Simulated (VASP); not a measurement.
# Li3In (Fm-3m) in VASP: a series of runs

The runs below take Li3In through relaxation of cell and atoms, with LDA, PBEsol+D3(BJ).

Program: VASP 6.6.1. These are calculated values, not measurements. Logs are shortened: lines on timing, memory, paths and dates and some standing lists are left out, and cuts for length are marked.

## 1. Starting point

It takes space group Fm-3m (No. 225, cubic). Conventional cell: a = 6.587 Å, b = 6.587 Å, c = 6.587 Å, α = 90.00°, β = 90.00°, γ = 90.00°. Around Li (site symmetry -43m) lie 4 Li at 2.85 Å and 4 In at 2.85 Å. Around Li (site symmetry m-3m) lie 8 Li at 2.85 Å. Around In (site symmetry m-3m) lie 8 Li at 2.85 Å.

The cell comes from a database or a generator and needn't be the stable form of this composition.

## 2. Relaxation of cell and atoms, LDA

Contents of INCAR:

```
ALGO = Normal
EDIFF = 1E-6
EDIFFG = -0.03
ENCUT = 600
IBRION = 2
ISIF = 3
ISMEAR = -1
LASPH = True
LCHARG = False
LREAL = False
LWAVE = False
NELM = 80
NSW = 80
PREC = Accurate
SIGMA = 0.05
```

Contents of KPOINTS:

```
k-points
0
Gamma
  6 6 6
```

Contents of POSCAR:

```
Li3In
1.0
    0.0000000000      3.2934700000      3.2934700000
    3.2934700000      0.0000000000      3.2934700000
    3.2934700000      3.2934700000      0.0000000000
Li In
3 1
Direct
    0.2500000000      0.2500000000      0.2500000000
    0.7500000000      0.7500000000      0.7500000000
    0.5000000000      0.5000000000      0.5000000000
    0.0000000000      0.0000000000      0.0000000000
```

Potentials or basis: VASP PAW LDA potentials, release 64 (Li_sv, In_d).

The run is started by

```console
cat potpaw_LDA.64/Li_sv/POTCAR potpaw_LDA.64/In_d/POTCAR > POTCAR
mpirun -np 1 vasp_std > vasp.out
```

OUTCAR:

```text
EDIFF = 1E-6
   EDIFFG = -0.03
   ENCUT = 600
   IBRION = 2
   ISIF = 3
   ISMEAR = -1
   LASPH = True
   LREAL = False
   NELM = 80
   NSW = 80
   PREC = Accurate

 ion  position               nearest neighbor table
   1  0.250  0.250  0.250-   4 2.85   4 2.85   4 2.85   4 2.85
   2  0.750  0.750  0.750-   4 2.85   4 2.85   4 2.85   4 2.85
   3  0.500  0.500  0.500-   4 3.29   4 3.29   4 3.29   4 3.29   4 3.29   4 3.29
   4  0.000  0.000  0.000-   1 2.85   2 2.85   2 2.85   2 2.85   2 2.85   1 2.85   1 2.85   1 2.85
                             3 3.29   3 3.29   3 3.29   3 3.29   3 3.29   3 3.29

  LATTYP: Found a face centered cubic cell.
 ALAT       =     6.5869400000

  Lattice vectors:

 A1 = (   0.0000000000,   3.2934700000,   3.2934700000)
 A2 = (   3.2934700000,   0.0000000000,   3.2934700000)
 A3 = (   3.2934700000,   3.2934700000,   0.0000000000)

Analysis of symmetry for initial positions (statically):
=====================================================================
 Subroutine PRICEL returns:
 Original cell was already a primitive cell.

 Routine SETGRP: Setting up the symmetry group for a
 face centered cubic supercell.

 Subroutine GETGRP returns: Found 48 space group operations
 (whereof 48 operations were pure point group operations)
 out of a pool of 48 trial point group operations.

The static configuration has the point symmetry O_h .

Analysis of symmetry for dynamics (positions and initial velocities):
=====================================================================
 Subroutine PRICEL returns:
 Original cell was already a primitive cell.

 Routine SETGRP: Setting up the symmetry group for a
 face centered cubic supercell.

 Subroutine GETGRP returns: Found 48 space group operations
 (whereof 48 operations were pure point group operations)
 out of a pool of 48 trial point group operations.

The dynamic configuration has the point symmetry O_h .

 Subroutine INISYM returns: Found 48 space group operations
 (whereof 48 operations are pure point group operations),
 and found     1 'primitive' translations

----------------------------------------------------------------------------------------

                                     Primitive cell

  volume of cell :      71.4482

  direct lattice vectors                    reciprocal lattice vectors
     0.000000000  3.293470000  3.293470000    -0.151815562  0.151815562  0.151815562
     3.293470000  0.000000000  3.293470000     0.151815562 -0.151815562  0.151815562
     3.293470000  3.293470000  0.000000000     0.151815562  0.151815562 -0.151815562

  length of vectors
     4.657669941  4.657669941  4.657669941     0.262952267  0.262952267  0.262952267

  position of ions in fractional coordinates (direct lattice)
     0.250000000  0.250000000  0.250000000
     0.750000000  0.750000000  0.750000000
     0.500000000  0.500000000  0.500000000
     0.000000000  0.000000000  0.000000000

  ion indices of the primitive-cell ions
   primitive index   ion index
                 1           1
                 2           2
                 3           3
                 4           4

----------------------------------------------------------------------------------------

 KPOINTS: k-points

Automatic generation of k-mesh.
 Grid dimensions read from file:
 generate k-points for:    6    6    6

 Generating k-lattice:

  Cartesian coordinates                     Fractional coordinates (reciprocal lattice)
    -0.025302594  0.025302594  0.025302594     0.166666667  0.000000000  0.000000000
     0.025302594 -0.025302594  0.025302594     0.000000000  0.166666667  0.000000000
     0.025302594  0.025302594 -0.025302594     0.000000000  0.000000000  0.166666667

  Length of vectors
     0.043825378  0.043825378  0.043825378

  Shift w.r.t. Gamma in fractional coordinates (k-lattice)
     0.000000000  0.000000000  0.000000000

 Subroutine IBZKPT returns following result:
 ===========================================

 Found     16 irreducible k-points:

 Following reciprocal coordinates:
            Coordinates               Weight
  0.000000  0.000000  0.000000      1.000000
  0.166667  0.000000  0.000000      8.000000
  0.333333  0.000000  0.000000      8.000000
  0.500000  0.000000  0.000000      4.000000
  0.166667  0.166667  0.000000      6.000000
  0.333333  0.166667  0.000000     24.000000
[... 8 lines left out ...]
 -0.333333  0.333333  0.166667     24.000000
 -0.333333  0.500000  0.166667     12.000000
   k-points           NKPTS =     16   k-points in BZ     NKDIM =     16   number of bands    NBANDS=     15
   number of dos      NEDOS =    301   number of ions     NIONS =      4
   total plane-waves  NPLWV =  64000
   dimension x,y,z NGX =    40 NGY =   40 NGZ =   40
   dimension x,y,z NGXF=    80 NGYF=   80 NGZF=   80
   ions per type =               3   1
   NGX,Y,Z   is equivalent  to a cutoff of  14.28, 14.28, 14.28 a.u.
   NGXF,Y,Z  is equivalent  to a cutoff of  28.55, 28.55, 28.55 a.u.
 SYSTEM =  unknown system
   PREC   = accura    normal or accurate (medium, high low for compatibility)
   ISTART =      0    job   : 0-new  1-cont  2-samecut
   ICHARG =      2    charge: 1-file 2-atom 10-const
   ISPIN  =      1    spin polarized calculation?
   LNONCOLLINEAR =      F non collinear calculations
   LSORBIT =      F    spin-orbit coupling
   LASPH  =      T    aspherical Exc in radial PAW
   ENCUT  =  600.0 eV  44.10 Ry    6.64 a.u.   9.30  9.30  9.30*2*pi/ulx,y,z
   NELM   =     80;   NELMIN=  2; NELMDL= -5     # of ELM steps
   EDIFF  = 0.1E-05   stopping-criterion for ELM
   LREAL  =      F    real-space projection
   EDIFFG = -.3E-01   stopping-criterion for IOM
   NSW    =     80    number of steps for IOM
   IBRION =      2    ionic relax: 0-MD 1-quasi-New 2-CG
   NFREE  =      1    steps in history (QN), initial steepest desc. (CG)
   ISIF   =      3    stress and relaxation
   ISYM   =      2    0-nonsym 1-usesym 2-fastsym
   POTIM  = 0.5000    time-step for ionic-motion
   TEBEG  =    0.0;   TEEND  =   0.0 temperature during run
   PSTRESS=    0.0 pullay stress
   NELECT =      22.0000    total number of electrons
   NUPDOWN=      -1.0000    fix difference up-down
   EMIN   =  10.00;   EMAX   =-10.00  energy-range for DOS
   EFERMI =   0.00;   METHOD = LEGACY
   ISMEAR =    -1;   SIGMA  =   0.05  broadening in eV -4-tet -1-fermi 0-gaus
   EFERMI_NEDOS =   21; number of points for ismear=-14 and -15
   IALGO  =     38    algorithm
   IMIX   =      4    mixing-type and parameters
     AMIX     =   0.40;   BMIX     =  1.00
     AMIX_MAG =   1.60;   BMIX_MAG =  1.00
  volume/ion in A,a.u.               =      17.86       120.54
  Fermi-wavevector in a.u.,A,eV,Ry     =   1.105483  2.089060 16.627576  1.222092
  Thomas-Fermi vector in A             =   2.241971
   LORBIT       =      0    0 simple, 1 ext, 2 COOP (PROOUT), +10 PAW based schemes
   GGA     = CA    functional components
   LHFCALC =     F    Hartree Fock is set to
   AEXX    =    0.0000 exact exchange contribution
   IVDW    =     0    specifies the selected vdW correction
   LEPSILON=     F    determine dielectric tensor
   LRPA    =     F    only Hartree local field effects (RPA)
 conjugate gradient relaxation of ions
 non-spin polarized calculation
  energy-cutoff  :      600.00
  volume of cell :       71.45
 maximum number of plane-waves:      2421
 NGX is ok and might be reduce to    40
   NGX = 19   NGY = 19   NGZ = 19

--------------------------------------- Ionic step        1  -------------------------------------------

 number of electron      21.9999997 magnetization

 Free energy of the ion-electron system (eV)
  ---------------------------------------------------
  ext. energy  EPLUGINS =         0.00000000
  ---------------------------------------------------
  free energy    TOTEN  =       -10.51668526 eV

  energy without entropy =      -10.49475307  energy(sigma->0) =      -10.50571917

------------------------ aborting loop because EDIFF is reached ----------------------------------------

  FORCE on cell =-STRESS in cart. coord.  units (eV):
  Direction    XX          YY          ZZ          XY          YZ          ZX
  --------------------------------------------------------------------------------------
  -------------------------------------------------------------------------------------
  Total       -0.8094297     -0.8094297     -0.8094297     -0.0000000     -0.0000000     -0.0000000
  in kB      -18.1509170    -18.1509170    -18.1509170     -0.0000000     -0.0000000     -0.0000000
  external PRESSURE =     -18.1509170 kB  Pullay stress =       0.0000000 kB
[... 61 lines left out ...]
  energy  without entropy=      -10.5144131031  energy(sigma->0) =      -10.52509030

--------------------------------------- Ionic step        3  -------------------------------------------

 number of electron      22.0000011 magnetization

 Free energy of the ion-electron system (eV)
  ---------------------------------------------------
  ext. energy  EPLUGINS =         0.00000000
  ---------------------------------------------------
  free energy    TOTEN  =       -10.54572927 eV

  energy without entropy =      -10.52519408  energy(sigma->0) =      -10.53546167

 E-fermi :   3.7617     XC(G=0):  -9.1007

 val. band max:        3.7438969436   @ k =   0.5000   0.3333   0.1667
 cond. band min:       3.7814607654   @ k =  -0.1667   0.1667   0.0000
 fundamental gap:      0.0375638218
 Fermi energy:         3.7616604151

 k-point     1 :       0.0000    0.0000    0.0000
  band No.  band energies     occupation
      1     -41.4644      2.00000
      2     -41.1300      2.00000
      3     -41.1193      2.00000
      4     -10.3430      2.00000
      5     -10.3430      2.00000
      6     -10.3430      2.00000
      7     -10.2955      2.00000
      8     -10.2955      2.00000
      9      -2.9967      2.00000
     10       6.0910      0.00000
     11       6.0910      0.00000
     12       6.0910      0.00000
     13       7.4755      0.00000
     14       7.4755      0.00000
     15       7.4755      0.00000
[... 299 lines left out ...]
  FREE ENERGIE OF THE ION-ELECTRON SYSTEM (eV)
  ---------------------------------------------------
  free  energy   TOTEN  =       -10.5457292679 eV

  energy  without entropy=      -10.5251940787  energy(sigma->0) =      -10.53546167

 reached required accuracy - stopping structural energy minimisation
```

Wall time 32 s (1 thread of AMD EPYC 9R45 (Zen 5), shared host); peak memory 0.18 GiB.

Results:

```
Free energy                            : -10.5457 eV
Relaxed volume                         : 16.71 Å³/atom
Relaxed cell                           : a = 4.555 Å, b = 4.555 Å, c = 4.555 Å, α = 60.00°, β = 60.00°, γ = 60.00°
Space group after relaxing (to 0.05 Å) : Fm-3m (No. 225)
Energy gained by relaxing              : 7.3 meV/atom
Ionic steps                            : 3
Pressure after relaxing                : -0.1 GPa
Band gap on the k mesh                 : none (metal or under the smearing width)
```

Step by step:
```csv
step,energy change (eV),largest force (eV/Å),pressure (GPa),volume (Å³)
1,0.0000,0.0000,-1.82,71.45
2,-0.0191,0.0000,-1.12,69.38
3,-0.0290,0.0000,-0.10,66.83
```

Final structure:
```cif
data_structure
_symmetry_space_group_name_H-M 'P 1'
_symmetry_Int_Tables_number 1
_cell_length_a 4.5551
_cell_length_b 4.5551
_cell_length_c 4.5551
_cell_angle_alpha 60.000
_cell_angle_beta 60.000
_cell_angle_gamma 60.000
_cell_volume 66.83
loop_
_atom_site_label
_atom_site_type_symbol
_atom_site_fract_x
_atom_site_fract_y
_atom_site_fract_z
_atom_site_occupancy
Li1 Li 0.25000 0.25000 0.25000 1
Li2 Li 0.75000 0.75000 0.75000 1
Li3 Li 0.50000 0.50000 0.50000 1
In1 In 0.00000 0.00000 0.00000 1
```

Levels at points of the mesh, in eV from the Fermi level:
| k point | band 7 | band 8 | band 9 | band 10 | band 11 | band 12 | band 13 | band 14 |
| --- | --- | --- | --- | --- | --- | --- | --- | --- |
| (0.00, 0.00, 0.00) | -14.06 | -14.06 | -6.76 | 2.33 | 2.33 | 2.33 | 3.71 | 3.71 |
| (0.50, 0.00, 0.00) | -14.05 | -14.05 | -5.52 | -2.82 | 1.34 | 1.34 | 2.83 | 2.83 |
| (0.50, 0.50, 0.00) | -14.07 | -14.04 | -4.97 | -2.22 | -0.90 | -0.90 | 1.93 | 3.98 |

Caveat: the cutoff is under 1.25 times the usual one of these potentials, so pressure, stress and relaxed cells hold a basis-set (Pulay) error.

## 3. Relaxation of cell and atoms, PBEsol+D3(BJ)

Contents of INCAR:

```
SYSTEM = Li3In
ALGO = Normal ; EDIFF = 1E-7
EDIFFG = -0.03 ; ENCUT = 600
GGA = PS ; IBRION = 2
ISIF = 3 ; ISMEAR = -1
IVDW = 12 ; LASPH = .TRUE.
LCHARG = .FALSE. ; LREAL = .FALSE.
LWAVE = .FALSE. ; NELM = 60
NSW = 80 ; PREC = Accurate
SIGMA = 0.05
```

Contents of KPOINTS:

```
k-points
0
G
  6 6 6
  0 0 0
```

POSCAR is that of step 2.

Potentials or basis: VASP PAW PBE potentials, release 64 (Li_sv, In_d).

The run is started by

```console
cat potpaw_PBE.64/Li_sv/POTCAR potpaw_PBE.64/In_d/POTCAR > POTCAR
mpirun -np 1 vasp_std > vasp.out
```

Run time: 46 s. Hardware: 1 thread of AMD EPYC 9R45 (Zen 5), shared host; peak memory 0.23 GiB.

The run converged. Its results:

- Free energy: -10.9019 eV
- Relaxed volume: 16.39 Å³/atom
- Relaxed cell: a = 4.526 Å, b = 4.526 Å, c = 4.526 Å, α = 60.00°, β = 60.00°, γ = 60.00°
- Space group after relaxing (to 0.05 Å): Fm-3m (No. 225)
- Energy gained by relaxing: 12.6 meV/atom
- Ionic steps: 3
- Pressure after relaxing: -0.2 GPa
- Band gap on the k mesh: none (metal or under the smearing width)
- Dispersion energy per atom: -0.258 eV

Step by step:
```csv
step,energy change (eV),largest force (eV/Å),pressure (GPa),volume (Å³)
1,0.0000,0.0000,-2.38,71.45
2,-0.0331,0.0000,-1.49,68.74
3,-0.0503,0.0000,-0.19,65.56
```

Final structure:
```cif
data_structure
_symmetry_space_group_name_H-M 'P 1'
_symmetry_Int_Tables_number 1
_cell_length_a 4.5259
_cell_length_b 4.5259
_cell_length_c 4.5259
_cell_angle_alpha 60.000
_cell_angle_beta 60.000
_cell_angle_gamma 60.000
_cell_volume 65.56
loop_
_atom_site_label
_atom_site_type_symbol
_atom_site_fract_x
_atom_site_fract_y
_atom_site_fract_z
_atom_site_occupancy
Li1 Li 0.25000 0.25000 0.25000 1
Li2 Li 0.75000 0.75000 0.75000 1
Li3 Li 0.50000 0.50000 0.50000 1
In1 In 0.00000 0.00000 0.00000 1
```

Levels at points of the mesh, in eV from the Fermi level:
```csv
k point,band 6,band 7,band 8,band 9,band 10,band 11,band 12,band 13,band 14,band 15
"(0.00, 0.00, 0.00)",-14.11,-14.06,-14.06,-6.83,2.39,2.39,2.39,3.75,3.75,3.75
"(0.50, 0.00, 0.00)",-14.09,-14.05,-14.05,-5.53,-2.90,1.38,1.38,2.86,2.86,4.54
"(0.50, 0.50, 0.00)",-14.07,-14.07,-14.04,-4.95,-2.28,-0.91,-0.91,1.96,3.98,9.21
```

Caveat: the cutoff is under 1.25 times the usual one of these potentials, so pressure, stress and relaxed cells hold a basis-set (Pulay) error; the PAW data sets were made with another functional, which shifts forces and pressure a little; pairwise dispersion overbinds metals, which lowers pressure and volume.
